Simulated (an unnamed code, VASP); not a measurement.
# TaTc: VASP beside the unnamed code, part 2 of 2

Wanted: the spread between two codes on one cell, functional and k mesh. The cell is taken from a series of runs on this material, whose earlier steps may have relaxed, scaled, displaced or heated it; both programs get it as it stands.

VASP 6.6.1 and the unnamed code.

So far: Set-up; VASP: zone-centre phonons, PBEsol.

## 3. The unnamed code: zone-centre phonons, PBEsol

Level of this step: the unnamed code beside VASP: Kohn-Sham DFT, plane waves, PBEsol (unnamed code).

The unnamed code runs on its PAW soft_1 files.

The same cell, functional, mesh and smearing now go to the unnamed code, which takes its cutoff from its data sets.

The input, input.yaml:

```yaml
crystal:
  lattice:
    - [3.1833949469, 0.0, 0.0]
    - [0.0, 3.1833949469, 0.0]
    - [0.0, 0.0, 3.1833949469]
  atoms:
    - { symbol: Ta, position: [0.0, 0.0, 0.0] }
    - { symbol: Tc, position: [0.5, 0.5, 0.5] }
kpoints:
  mp_grid: { grid: [16, 16, 16] }
hamiltonian:
  xc: pbesol
  pseudopotentials: { kind: paw, paw: { Ta: "soft_1/Ta.paw" }, xc_functional: pbe }
scf:
  occupations: { method: methfessel_paxton, width: 0.2 }
output:
  eigenvalues: true
phonons:
  method: dfpt
  qmesh: [4, 4, 4]
  temperatures: { t_max: 1000, t_step: 50 }
  qpath:
    path:
      - [[0.0, 0.0, 0.0], [0.0, 0.5, 0.0], [0.5, 0.5, 0.0], [0.0, 0.0, 0.0], [0.5, 0.5, 0.5], [0.0, 0.5, 0.0]]
      - [[0.5, 0.5, 0.5], [0.5, 0.5, 0.0]]
    npoints: 10
```

Started as:

```console
$ dft run input.yaml --threads 4 --pin off --max-ram 10240MiB --backend cpu --events-out ev --progress --plain --runs-dir out
```

Numbers of over 12 decimals in the logs are rounded to 6 here.

Output:

```text
Engine: dft, aarch64-unknown-linux-gnu
Pseudopotentials: kind: paw
Pseudopotential: Ta, paw, valence charge 13, recommended cutoff 420 eV (normal), soft_1/Ta.paw
Pseudopotential: Tc, paw, valence charge 15, recommended cutoff 500 eV (normal), Tc.paw
Functional definition: PBEsol
  exchange = pbesol_x
  correlation = pbesol_c
Crystal: 2 atoms, lattice volume = 32.261 Å³
Basis set: ecut = 500 eV, 799 PW (Γ), exchange–correlation on 48×48×48 points (8 copies of the dense FFT grid, shifted against one another)
Bands: 18, of which v1, the nominal top of the filled ones, is band 14 counted from 1 (13 counted from 0)
Symmetry: 48 space group operations
k-points: 165 of 4096
Non-local potential: Ta, projectors of the file, l = 0: 3, l = 1: 2, l = 2: 2, l = 3: 1
Non-local potential: Tc, projectors of the file, l = 0: 3, l = 1: 3, l = 2: 2, l = 3: 2
PAW form: soft (Blöchl's): semilocal exchange-correlation on the pseudo side does not see the compensation charge
PAW frozen core: Ta, regenerated for the run's functional, and the local potential with it (the file was generated under x = pbe(κ = 0.804, μ = 0.219515), c = pbe(β = 0.066725))
PAW frozen core: Tc, regenerated for the run's functional, and the local potential with it (the file was generated under x = pbe(κ = 0.804, μ = 0.219515), c = pbe(β = 0.066725))
PAW one-centre angular grid: Ta, 590 points (default); XC on 64 Gauss nodes
PAW one-centre angular grid: Tc, 590 points (default); XC on 64 Gauss nodes
Initial density: superposition of atomic densities (chi_scale 0.1, normalization cell, long waves kept (reshape's long-wave potential 0.00 eV rms))
Initial wavefunctions: pseudopotential atomic-orbital guess
Functional: x = pbesol(κ = 0.804, μ = 0.123457), c = pbesol(β = 0.046)
SCF iter   1: F=—  HF=-15146.437181 eV  |F-HF|=—  |Δ(HF+E_count)|=         —  Δρ=6.77e-2  dr2=1.06e0  ethr=3.10e-3  ⟨swp⟩=4.9  Hψ=12525  notcnv=0
preconditioner: auto → none  [metal: Δε(μ)=0.012 eV  Ē_g=5.361 eV  σ=0.200 eV  W_gap=0.05  n_scr=6 (ndim 8)  ℏωp=22.6 eV  f_vac=0.000  D(μ)=0.48/eV (n_scr^D=0)  sad-step TF]
SCF iter   2: F=—  HF=-15146.165566 eV  |F-HF|=—  |Δ(HF+E_count)|=   2.72e-1  S|Δr|=    0.00e0  Δρ=3.71e-2  dr2=3.31e-1  ethr=3.10e-3  ⟨swp⟩=2.0  Hψ=4934  notcnv=0
SCF iter   3: F=—  HF=-15146.046364 eV  |F-HF|=—  |Δ(HF+E_count)|=   1.19e-1  S|Δr|=    0.00e0  Δρ=3.01e-3  dr2=1.20e-3  ethr=1.18e-3  ⟨swp⟩=3.0  Hψ=5804  notcnv=0
SCF iter   4: F=—  HF=-15146.046388 eV  |F-HF|=—  |Δ(HF+E_count)|=   2.47e-5  S|Δr|=    0.00e0  Δρ=5.21e-4  dr2=6.02e-5  ethr=4.28e-6  ⟨swp⟩=2.0  Hψ=5015  notcnv=0
SCF iter   5: F=—  HF=-15146.046383 eV  |F-HF|=—  |Δ(HF+E_count)|=   5.30e-6  S|Δr|=    0.00e0  Δρ=6.66e-5  dr2=9.62e-7  ethr=2.15e-7  ⟨swp⟩=2.5  Hψ=4864  notcnv=0
SCF iter   6: F=—  HF=-15146.046385 eV  |F-HF|=—  |Δ(HF+E_count)|=   2.29e-6  S|Δr|=    0.00e0  Δρ=5.76e-6  dr2=1.23e-8  ethr=3.43e-9  ⟨swp⟩=2.9  Hψ=5291  notcnv=0
SCF iter   7: F=—  HF=-15146.046385 eV  |F-HF|=—  |Δ(HF+E_count)|=  7.02e-10  S|Δr|=    0.00e0  Δρ=5.82e-7  dr2=7.31e-11  ethr=4.41e-11  ⟨swp⟩=2.3  Hψ=3898  notcnv=0
SCF iter   8: F=-15146.046385 eV  HF=-15146.046385 eV  |F-HF|=3.64e-12  |Δ(HF+E_count)|=  1.82e-12  S|Δr|=    0.00e0  Δρ=4.83e-8  dr2=6.75e-13  ethr=1.00e-12  ⟨swp⟩=5.6  Hψ=12710  notcnv=0
SCF 1 converged in 8 iterations: F = -15146.046385 eV  dr2 = 6.75e-13
  greatest PAW one-centre occupation: 0.999 electrons in one spin orbital (limit 2), on the Ta atom at site 0 (counted from 0), in its partial waves of l = 0
Initial density: read from a saved state, or passed on in memory by an earlier SCF of this step, an earlier step, the calling program or the single point that the run made first
iter 1 solved again at ethr=4.90e-10 eV; its pass at ethr=3.10e-3 eV (dr2=1.37e-7 eV) is discarded
SCF iter   1: F=—  HF=-15146.046385 eV  |F-HF|=—  |Δ(HF+E_count)|=         —  Δρ=5.52e-8  dr2=3.53e-13  ethr=4.90e-10  ⟨swp⟩=3.8  Hψ=24040  notcnv=0
preconditioner: auto → none  [metal: Δε(μ)=0.004 eV  Ē_g=5.101 eV  σ=0.200 eV  W_gap=0.02  n_scr=6 (ndim 8)  ℏωp=22.6 eV  f_vac=0.000  D(μ)=0.57/eV (n_scr^D=0)]
SCF iter   2: F=-15146.046385 eV  HF=-15146.046385 eV  |F-HF|=5.46e-12  |Δ(HF+E_count)|=   1.23e-7  S|Δr|=    0.00e0  Δρ=3.02e-8  dr2=3.51e-13  ethr=1.00e-12  ⟨swp⟩=4.1  Hψ=9352  notcnv=0
SCF 2 converged in 2 iterations: F = -15146.046385 eV  dr2 = 3.51e-13
phonons: the bands overlap, so this run is a metal and interpolates without the dipole-dipole term. If the crystal is really an insulator or semiconductor, its LO-TO splitting is missing
NSCF: frozen V_eff on 165 k-points
NSCF: frozen V_eff on 405 k-points
DFPT response loops at q = (0, 0, 0) (fractional): preconditioner auto → Kerker (q_TF=auto, 2.665 Å⁻¹) (partly filled bands, converged f_vac=0.000); β = 1.00, the filter's whole step (`scf.mixing.beta` (0.50) is not read by the response loops under this deck's `scf.mixing.preconditioner`; to damp them name `kerker` or `kerker_dos`, under which they read `scf.mixing.beta`, and type it under 1.00, their step now; both keys bind the ground state too); Broyden in place of MSR1
NSCF: frozen V_eff on 2592 k-points
DFPT response loops at q = (0, 0, 0.25) (fractional): mixed as the last ones told, above
NSCF: frozen V_eff on 1458 k-points
DFPT response loops at q = (0, 0, -0.5) (fractional): mixed as the last ones told, above
NSCF: frozen V_eff on 4608 k-points
DFPT response loops at q = (0, 0.25, 0.25) (fractional): mixed as the last ones told, above
NSCF: frozen V_eff on 2592 k-points
DFPT response loops at q = (0, 0.25, -0.5) (fractional): mixed as the last ones told, above
NSCF: frozen V_eff on 1458 k-points
DFPT response loops at q = (0, -0.5, -0.5) (fractional): mixed as the last ones told, above
NSCF: frozen V_eff on 4352 k-points
DFPT response loops at q = (0.25, 0.25, 0.25) (fractional): mixed as the last ones told, above
NSCF: frozen V_eff on 4608 k-points
DFPT response loops at q = (0.25, 0.25, -0.5) (fractional): mixed as the last ones told, above
NSCF: frozen V_eff on 2592 k-points
DFPT response loops at q = (0.25, -0.5, -0.5) (fractional): mixed as the last ones told, above
NSCF: frozen V_eff on 810 k-points
DFPT response loops at q = (-0.5, -0.5, -0.5) (fractional): mixed as the last ones told, above
SCF converged after 8 iterations
Stability not checked: this state was not tested for a lower state beside it, because cold or Methfessel-Paxton smearing, or corrected tetrahedra, fill the levels in a way that the test cannot read (fill_not_monotonic; see scf.lower_state_search)
Free energy (F): -15146.046385 eV
Harris-Foulkes:  -15146.046385 eV  (|F-HF|=3.64e-12)
Internal energy: -15146.045753 eV  (E = F + TS)
E sigma→0 (E₀):  -15146.046227 eV
Entropy (-TS):   -0.000632 eV (-0.316 meV/atom)
Fermi energy:    20.597307 eV
--- Per-component energies (eV) ---
  E_band       = -166.583139
  E_kinetic    = 1014.560594
  E_local      = -1788.597928  (includes V_loc(G=0)·N_el)
  E_nonlocal   = 279.673855
  E_hartree    = 540.920087
  E_xc         = -556.517045
  E_vxc        = -527.255868  (∫ρ·V_xc dr)
  E_paw        = -11400.851972  (= ΣΔE_a)
  E_vpaw       = -226.804000  (= ΣTr[D̂ρ^β])
  E_aug_tail   = 0.000047  (compensation charges beyond the density's cutoff)
  E_ewald      = -3235.673948
  E_core_change = 0.440557  (= ΣΔE_core)
  E_smearing   = -0.000632  (= −TS)
  E_closure    = 0.000000  (closes the sum)
  Σ components = -15146.046385   (vs F -15146.046385, Δ=0.00e0)
--- Band table (eV; the first three rows and the last of 165) ---
  k-point 0: bands = [... 10 lower, 15.3629, 19.3477, 19.3477, 19.3477, 22.6453, 22.6453, 25.5997, 25.5997]
  k-point 1: bands = [... 10 lower, 15.4344, 19.3386, 19.3386, 19.3816, 22.5263, 22.6862, 25.2490, 25.2490]
  k-point 2: bands = [... 10 lower, 15.6394, 19.3162, 19.3162, 19.4817, 22.1882, 22.8023, 24.4956, 24.4956]
  k-point 164: bands = [... 10 lower, 17.7967, 18.3502, 18.3502, 18.3502, 21.9142, 21.9142, 25.4005, 25.4005]
--- Phonons (Γ-DFPT): 2 representative perturbations + reference (Σ response iterations 6) ---
  ASR residual: 3.815e-5 → 0.000e0 eV/Å²; symmetrization residual: 9.684e-6 eV/Å²
  ASR residual per site (eV/Å²): 3.06e-5 3.82e-5
  Γ frequencies (cm⁻¹): 0.00 0.00 0.00 179.03 179.03 179.03
--- Phonons (arbitrary-q DFPT): 10 irreducible q on the 4×4×4 mesh ---
  q = [0.0000, 0.0000, 0.0000] (star 1, of the zone-centre solve; hermiticity 2.59e-6, symmetrization 5.45e-13): -0.00 -0.00 -0.00 179.03 179.03 179.03
  q = [0.0000, 0.0000, 0.2500] (star 6, 4 solved perturbations in 4032 linear systems a pass and spin channel, the states on 1296 of 4096 k-point pairs; hermiticity 1.89e-6, symmetrization 1.37e-13): 67.26 67.26 137.42 178.03 178.03 227.55
  q = [0.0000, 0.0000, -0.5000] (star 3, 4 solved perturbations in 2268 linear systems a pass and spin channel, the states on 729 of 4096 k-point pairs; hermiticity 1.33e-7, symmetrization 6.53e-8): 100.83 100.83 176.04 176.04 207.90 240.42
  q = [0.0000, 0.2500, 0.2500] (star 12, 4 solved perturbations in 7056 linear systems a pass and spin channel, the states on 2304 of 4096 k-point pairs; hermiticity 1.00e-6, symmetrization 9.90e-15): 89.91 111.49 154.52 173.80 209.11 221.19
  q = [0.0000, 0.2500, -0.5000] (star 12, 6 solved perturbations on 1296 of 4096 k-point pairs; hermiticity 6.05e-7, symmetrization 3.59e-8): 109.53 130.60 178.58 179.81 212.79 238.54
  q = [0.0000, -0.5000, -0.5000] (star 3, 4 solved perturbations in 2268 linear systems a pass and spin channel, the states on 729 of 4096 k-point pairs; hermiticity 8.24e-7, symmetrization 1.63e-11): 112.70 155.40 155.40 174.83 239.58 239.58
  q = [0.2500, 0.2500, 0.2500] (star 8, 2 solved perturbations on 2176 of 4096 k-point pairs; hermiticity 3.84e-7, symmetrization 1.40e-13): 125.59 125.59 155.59 211.36 211.36 221.97
  q = [0.2500, 0.2500, -0.5000] (star 12, 4 solved perturbations in 7056 linear systems a pass and spin channel, the states on 2304 of 4096 k-point pairs; hermiticity 6.95e-7, symmetrization 4.38e-8): 134.75 135.24 169.55 212.08 217.41 232.72
  q = [0.2500, -0.5000, -0.5000] (star 6, 4 solved perturbations in 4032 linear systems a pass and spin channel, the states on 1296 of 4096 k-point pairs; hermiticity 7.87e-7, symmetrization 1.50e-8): 140.11 157.90 157.90 223.29 236.61 236.61
  q = [-0.5000, -0.5000, -0.5000] (star 1, 2 solved perturbations on 405 of 4096 k-point pairs; hermiticity 6.95e-10, symmetrization 3.47e-10): 155.43 155.43 155.43 237.17 237.17 237.17
  sum rule: each row above includes the acoustic sum rule's correction from the zone centre's row sums; it moved no ω² by more than (0.33 cm⁻¹)²
  mesh force constants: q→R imaginary residual 9.52e-19; ASR residual 3.815e-5 → 0.000e0 eV/Å²; symmetrization residual 8.882e-15 eV/Å²
  interpolated dispersion: 62 rows × 6 modes
  density of states and harmonic sums: on the 20×20×20 q-mesh, interpolated from the force constants of a 4×4×4 supercell (no non-analytic term)
  largest difference from the sums on the solved wave vectors: F 1.15e-2 eV, S 1.55e-5 and C_V 4.01e-6 eV/K
  zero-point energy: 0.063795 eV/cell   skipped modes (ω ≤ 0): 3   left out of the sums: 6.25e-5 of the cell's modes: C_V's classical limit lies that fraction below 3 k_B per atom; for a crystal, a wire or a layer, F and S can be off by more, and a phonons.interpolated_qmesh denser along its periods is the remedy for the sampling
```

Run time: 10 min. Hardware: 4 threads of Arm Neoverse V1, shared host; peak memory 3.8 GiB.

## 4. Differences

Known differences besides the potentials themselves: VASP's run holds the zone centre alone; the data sets hold 28 valence electrons in the unnamed code (on its PAW soft_1 files) and 24 in VASP; the unnamed code makes its cores anew for this functional, VASP keeps those of its PBE data sets. Total energies have different zeros and are not compared.

The two programs side by side:

```csv
quantity,unnamed code,VASP,difference
optical mode 1 to 3 (cm⁻¹),179.0,178.6,+0.23 %
```

Modes are paired by rising frequency, not by their patterns, so a pair may set unlike modes beside each other; they are those without the splitting of longitudinal modes.

## 5. What came out

```
r.m.s. difference of the optical zone-centre modes, each program's sorted by frequency (zone-centre phonons, PBEsol) : 0.41 cm⁻¹
```

The r.m.s. difference of the optical zone-centre modes, each program's sorted by frequency is 0.41 cm⁻¹ (zone-centre phonons, PBEsol). The data sets hold unlike numbers of valence electrons (28 in the unnamed code and 24 in VASP), so part of the differences may come from the potentials. Such differences can come from data sets, numerical settings and the points named under the comparisons, not from the functional's error against experiment.

[Lines on the potential files, build, host, timing and source positions are cut from VASP's logs without a mark.]

[Logs are printed without paths, hosts, clocks, repeated set-up lines and the standing remarks that a program may print on its own settings, such as how far it seeks lower states.]

[Hosts, paths, dates, database ids (printed as entryN), source tags and the programs' standing remarks are cut or masked in the printed files.]

[VASP runs that did not converge can be left out without a line of their own.]
